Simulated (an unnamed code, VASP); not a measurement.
# TiS2: VASP beside the unnamed code, part 2 of 2

Wanted: the spread between two codes on one cell, functional and k mesh. The cell is taken from a series of runs on this material, whose earlier steps may have relaxed, scaled, displaced or heated it; both programs get it as it stands.

VASP 6.6.1 and the unnamed code.

So far: The structure; VASP: zone-centre phonons, PBE with D3(BJ).

## (3) the unnamed code: zone-centre phonons, PBE with D3(BJ)

Level of this step: the unnamed code beside VASP: Kohn-Sham DFT, plane waves, PBE with D3(BJ) (unnamed code).

The unnamed code runs on its PAW soft_1 files.

The same cell, functional, mesh and smearing now go to the unnamed code, which takes its cutoff from its data sets.

The input, input.yaml:

```yaml
crystal:
  lattice:
    - [3.3569408793, 0.0, 0.0]
    - [-1.6784704396, 2.9071960805, 0.0]
    - [0.0, 0.0, 5.6336066075]
  atoms:
    - { symbol: S, position: [0.3333333334, 0.6666666666, 0.2544256769] }
    - { symbol: S, position: [0.6666666666, 0.3333333334, 0.7455743231] }
    - { symbol: Ti, position: [0.0, 0.0, 0.0] }
kpoints:
  mp_grid: { grid: [15, 15, 8] }
hamiltonian:
  xc: pbe
  dispersion: d3bj
  pseudopotentials: { kind: paw, paw: { folder: soft_1 } }
scf:
  occupations: { method: methfessel_paxton, width: 0.2 }
output:
  eigenvalues: true
phonons:
  method: dfpt
```

Run with:

```console
> dft run input.yaml --threads 4 --pin off --max-ram 10240MiB --backend cpu --events-out ev --progress --plain --runs-dir out
```

Numbers of over 12 decimals in the logs are rounded to 6 here.

Log:

```text
Engine: dft, x86_64-unknown-linux-gnu
Pseudopotentials: kind: paw
Pseudopotential: S, paw, valence charge 6, recommended cutoff 420 eV (normal), soft_1/S.paw
Pseudopotential: Ti, paw, valence charge 12, recommended cutoff 420 eV (normal), soft_1/Ti.paw
Functional definition: PBE
  parameter kappa = 0.804
  parameter beta = 0.066725
  exchange = pbe_x(kappa = kappa, mu = beta*pi^2/3)
  correlation = pbe_c(beta = beta)
Crystal: 3 atoms, lattice volume = 54.980 Å³
Basis set: ecut = 420 eV, 1099 PW (Γ), exchange–correlation on 48×48×80 points (8 copies of the dense FFT grid, shifted against one another)
Bands: 16, of which v1, the nominal top of the filled ones, is band 12 counted from 1 (11 counted from 0)
Symmetry: 12 space group operations
k-points: 488 of 1800 (irreducible under 2 space group operations, time reversal used)
Non-local potential: S, projectors of the file, l = 0: 2, l = 1: 2, l = 2: 1
Non-local potential: Ti, projectors of the file, l = 0: 3, l = 1: 2, l = 2: 3, l = 3: 1
PAW form: soft (Blöchl's): semilocal exchange-correlation on the pseudo side does not see the compensation charge
PAW one-centre angular grid: S, 110 points (default); XC on 64 Gauss nodes
PAW one-centre angular grid: Ti, 590 points (default); XC on 64 Gauss nodes
Initial density: superposition of atomic densities (chi_scale 0.1, normalization cell, long waves kept (reshape's long-wave potential 0.06 eV rms))
Initial wavefunctions: pseudopotential atomic-orbital guess
Functional: x = pbe(κ = 0.804, μ = 0.219515), c = pbe(β = 0.066725)
SCF iter   1: F=—  HF=-4310.621582 eV  |F-HF|=—  |Δ(HF+E_count)|=         —  Δρ=9.17e-2  dr2=1.45e1  ethr=3.10e-3  ⟨swp⟩=5.5  Hψ=42275  notcnv=0
preconditioner: auto → Kerker (q_TF=auto, 2.376 Å⁻¹)  [metal: Δε(μ)=0.014 eV  Ē_g=6.512 eV  σ=0.200 eV  W_gap=0.06  n_scr=10 (ndim 8)  ℏωp=20.0 eV  f_vac=0.000  D(μ)=1.38/eV (n_scr^D=2)]
SCF iter   2: F=—  HF=-4309.506504 eV  |F-HF|=—  |Δ(HF+E_count)|=    1.12e0  S|Δr|=    0.00e0  Δρ=4.74e-2  dr2=4.81e0  ethr=3.10e-3  ⟨swp⟩=2.7  Hψ=14037  notcnv=0
SCF iter   3: F=—  HF=-4308.860978 eV  |F-HF|=—  |Δ(HF+E_count)|=   6.46e-1  S|Δr|=    0.00e0  Δρ=1.00e-2  dr2=1.90e-1  ethr=3.10e-3  ⟨swp⟩=3.0  Hψ=13551  notcnv=0
SCF iter   4: F=—  HF=-4308.836566 eV  |F-HF|=—  |Δ(HF+E_count)|=   2.44e-2  S|Δr|=    0.00e0  Δρ=3.90e-3  dr2=1.43e-2  ethr=7.93e-4  ⟨swp⟩=1.4  Hψ=11548  notcnv=0
SCF iter   5: F=—  HF=-4308.838369 eV  |F-HF|=—  |Δ(HF+E_count)|=   1.80e-3  S|Δr|=    0.00e0  Δρ=1.64e-3  dr2=2.18e-3  ethr=5.98e-5  ⟨swp⟩=2.0  Hψ=10823  notcnv=0
SCF iter   6: F=—  HF=-4308.839011 eV  |F-HF|=—  |Δ(HF+E_count)|=   6.42e-4  S|Δr|=    0.00e0  Δρ=4.96e-4  dr2=1.83e-4  ethr=9.07e-6  ⟨swp⟩=2.0  Hψ=10635  notcnv=0
SCF iter   7: F=—  HF=-4308.839056 eV  |F-HF|=—  |Δ(HF+E_count)|=   4.53e-5  S|Δr|=    0.00e0  Δρ=1.02e-4  dr2=8.70e-6  ethr=7.61e-7  ⟨swp⟩=2.3  Hψ=12014  notcnv=0
SCF iter   8: F=—  HF=-4308.839062 eV  |F-HF|=—  |Δ(HF+E_count)|=   5.48e-6  S|Δr|=    0.00e0  Δρ=2.19e-5  dr2=3.34e-7  ethr=3.62e-8  ⟨swp⟩=2.2  Hψ=11343  notcnv=0
SCF iter   9: F=—  HF=-4308.839062 eV  |F-HF|=—  |Δ(HF+E_count)|=   5.01e-7  S|Δr|=    0.00e0  Δρ=9.08e-6  dr2=6.63e-8  ethr=1.39e-9  ⟨swp⟩=2.0  Hψ=11481  notcnv=0
SCF iter  10: F=—  HF=-4308.839062 eV  |F-HF|=—  |Δ(HF+E_count)|=   3.72e-9  S|Δr|=    0.00e0  Δρ=1.06e-6  dr2=6.19e-10  ethr=2.76e-10  ⟨swp⟩=2.4  Hψ=10815  notcnv=0
SCF iter  11: F=—  HF=-4308.839062 eV  |F-HF|=—  |Δ(HF+E_count)|=  9.19e-10  S|Δr|=    0.00e0  Δρ=3.67e-7  dr2=8.60e-11  ethr=2.58e-12  ⟨swp⟩=2.3  Hψ=14264  notcnv=0
SCF iter  12: F=-4308.839062 eV  HF=-4308.839062 eV  |F-HF|=4.55e-12  |Δ(HF+E_count)|=  6.28e-11  S|Δr|=    0.00e0  Δρ=7.36e-8  dr2=3.32e-12  ethr=1.00e-12  ⟨swp⟩=5.6  Hψ=39731  notcnv=0
the search or the solves at the SCF's close seem to have found levels that the self-consistency loop had missed (the run counts 4). By its estimate they hold under 1e-12 electrons; where the run keeps them, the occupations were computed again with them
SCF 1 converged in 12 iterations: F = -4308.839062 eV  dr2 = 3.32e-12
  greatest PAW one-centre occupation: 0.999 electrons in one spin orbital (limit 2), on the Ti atom at site 2 (counted from 0), in its partial waves of l = 0
DFPT response loops at Γ: preconditioner auto → Kerker (q_TF=auto, 2.376 Å⁻¹) (partly filled bands, converged f_vac=0.005); β = 1.00, the filter's whole step (`scf.mixing.beta` (0.50) is not read by the response loops under this deck's `scf.mixing.preconditioner`; to damp them name `kerker` or `kerker_dos`, under which they read `scf.mixing.beta`, and type it under 1.00, their step now; both keys bind the ground state too); Broyden in place of MSR1
SCF converged after 12 iterations
Stability not checked: this state was not tested for a lower state beside it, because cold or Methfessel-Paxton smearing, or corrected tetrahedra, fill the levels in a way that the test cannot read (fill_not_monotonic; see scf.lower_state_search)
Free energy (F): -4308.839062 eV
Harris-Foulkes:  -4308.839062 eV  (|F-HF|=4.55e-12)
Internal energy: -4308.841016 eV  (E = F + TS)
E sigma→0 (E₀):  -4308.839551 eV
Entropy (-TS):   0.001954 eV (0.651 meV/atom)
Fermi energy:    8.354112 eV
--- Per-component energies (eV) ---
  E_band       = -201.652589
  E_kinetic    = 491.504013
  E_local      = -1591.375000  (includes V_loc(G=0)·N_el)
  E_nonlocal   = 128.190012
  E_hartree    = 636.476472
  E_xc         = -294.847437
  E_vxc        = -312.051349  (∫ρ·V_xc dr)
  E_paw        = -2257.937940  (= ΣΔE_a)
  E_vpaw       = -190.873128  (= ΣTr[D̂ρ^β])
  E_aug_tail   = -0.000073  (compensation charges beyond the density's cutoff)
  E_ewald      = -1419.645531
  E_disp       = -1.205531  (pairwise vdW)
  E_smearing   = 0.001954  (= −TS)
  E_closure    = 0.000000  (closes the sum)
  Σ components = -4308.839062   (vs F -4308.839062, Δ=0.00e0)
--- Band table (eV; the first three rows and the last of 488) ---
  k-point 0: bands = [... 8 lower, 5.6283, 8.3795, 8.5478, 8.5478, 8.9154, 8.9154, 9.2309, 11.8894]
  k-point 1: bands = [... 8 lower, 5.6356, 7.9330, 8.5155, 8.5155, 8.9130, 8.9130, 9.4706, 11.9407]
  k-point 2: bands = [... 8 lower, 5.6536, 7.1113, 8.4407, 8.4407, 8.9059, 8.9059, 9.7406, 12.0647]
  k-point 487: bands = [... 8 lower, 5.0234, 5.3342, 5.7337, 6.5438, 9.3982, 10.0152, 10.2881, 11.3242]
--- Phonons (Γ-DFPT): 4 representative perturbations + reference, on 488 of 1800 k-points (Σ response iterations 12) ---
  k mesh reduced under 2 symmetry operations, with k and −k counted as one. Each operation leaves every solved perturbation unchanged. A smaller set is not used because it would not reduce the number of displacements times k-points to solve
  ASR residual: 2.920e-5 → 0.000e0 eV/Å²; symmetrization residual: 6.004e-6 eV/Å²
  pairwise dispersion correction: d3bj (s6 = 1.0, s8 = 0.7875, a1 = 0.4289, a2_bohr = 4.4407), with the weights of each atom's references fixed at the reference crystal's, and the forces and stress that the weights' published response gives there kept as a pressure on the atom's counted neighbours (hamiltonian.dispersion)
  ASR residual per site (eV/Å²): 2.90e-5 2.90e-5 2.92e-5
  Γ frequencies (cm⁻¹): 0.00 0.00 0.00 164.28 164.28 241.09 241.09 338.16 376.72
  non-analytic LO–TO correction: not included (Born effective charges unavailable; polar crystals: no LO–TO splitting at Γ)
```

The job ended after 1.9 min (4 threads of Intel Xeon at 2.50GHz (Skylake/Cascade Lake), shared host; peak memory 1.5 GiB).

In the SCF lines HF is the Harris–Foulkes energy and dr2 the Hartree energy of the density residual, in eV; the loop may stop once dr2 is under the threshold and the program's other checks hold. Hψ counts applications of the Hamiltonian.

## (4) Differences

Known differences besides the potentials themselves: the cutoff is 420 eV in the unnamed code and 500 eV in VASP; the unnamed code takes the dispersion share of the force constants at frozen C6 weights, VASP differentiates the full forces; VASP uses finite displacements, the unnamed code perturbation theory. Total energies have different zeros and are not compared.

Compared:

```tsv
quantity	unnamed code	VASP	difference
optical mode 1 to 2 (cm⁻¹)	164.3	165.1	-0.48 %
optical mode 3 to 4 (cm⁻¹)	241.1	241.3	-0.09 %
optical mode 5 (cm⁻¹)	338.2	338.3	-0.03 %
optical mode 6 (cm⁻¹)	376.7	378.1	-0.35 %
```

Modes are paired by rising frequency, not by their patterns, so a pair may set unlike modes beside each other; they are those without the splitting of longitudinal modes.

## (5) Summary of results

* r.m.s. difference of the optical zone-centre modes, each program's sorted by frequency (zone-centre phonons, PBE with D3(BJ)): 0.72 cm⁻¹

**Reading.** The r.m.s. difference of the optical zone-centre modes, each program's sorted by frequency is 0.72 cm⁻¹ (zone-centre phonons, PBE with D3(BJ)). How closely two codes agree says nothing of how well the functional describes the real material.

[Lines on the potential files, build, host, timing and source positions are cut from VASP's logs without a mark.]

[Logs are printed without paths, hosts, clocks, repeated set-up lines and the standing remarks that a program may print on its own settings, such as how far it seeks lower states.]

[Hosts, paths, dates, database ids (printed as entryN), source tags and the programs' standing remarks are cut or masked in the printed files.]

[VASP runs that did not converge can be left out without a line of their own.]
